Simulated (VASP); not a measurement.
A run of VASP 6.6.1:

File INCAR:

```
SYSTEM = BiPt
ALGO = Fast
EDIFF = 1E-6
EDIFFG = -0.05
ENCUT = 600
GGA = PE
IBRION = 2
ISIF = 3
ISMEAR = 0
LASPH = .True.
LCHARG = .False.
LREAL = .False.
LWAVE = .False.
NELM = 100
NSW = 100
PREC = Accurate
SIGMA = 0.1
```

The input KPOINTS:

```
k-points
0
Gamma
  6 6 4
  0 0 0
```

POSCAR

```
BiPt
1.0
    4.3150000000      0.0000000000      0.0000000000
   -2.1575000000      3.7368996173      0.0000000000
    0.0000000000      0.0000000000      5.4900000000
Bi Pt
2 2
Direct
    0.3333333333      0.6666666667      0.2500000000
    0.6666666667      0.3333333333      0.7500000000
    0.0000000000      0.0000000000      0.0000000000
    0.0000000000      0.0000000000      0.5000000000
```

Potentials or basis: VASP PAW PBE potentials, release 64 (Bi_d, Pt).

Launch:

```console
$ cat potpaw_PBE.64/Bi_d/POTCAR potpaw_PBE.64/Pt/POTCAR > POTCAR
$ mpirun -np 1 vasp_std > vasp.out
```

Hardware: 1 thread of Intel(R) Xeon(R) 6975P-C (Granite Rapids), on a shared host.

**Question.** Estimate the wall time of this run.

**Answer.** Run time: 3 min on 1 thread of Intel(R) Xeon(R) 6975P-C (Granite Rapids) (shared host), peak memory 0.28 GiB. Counts: scf iterations 56, k points 21, ion steps 5.
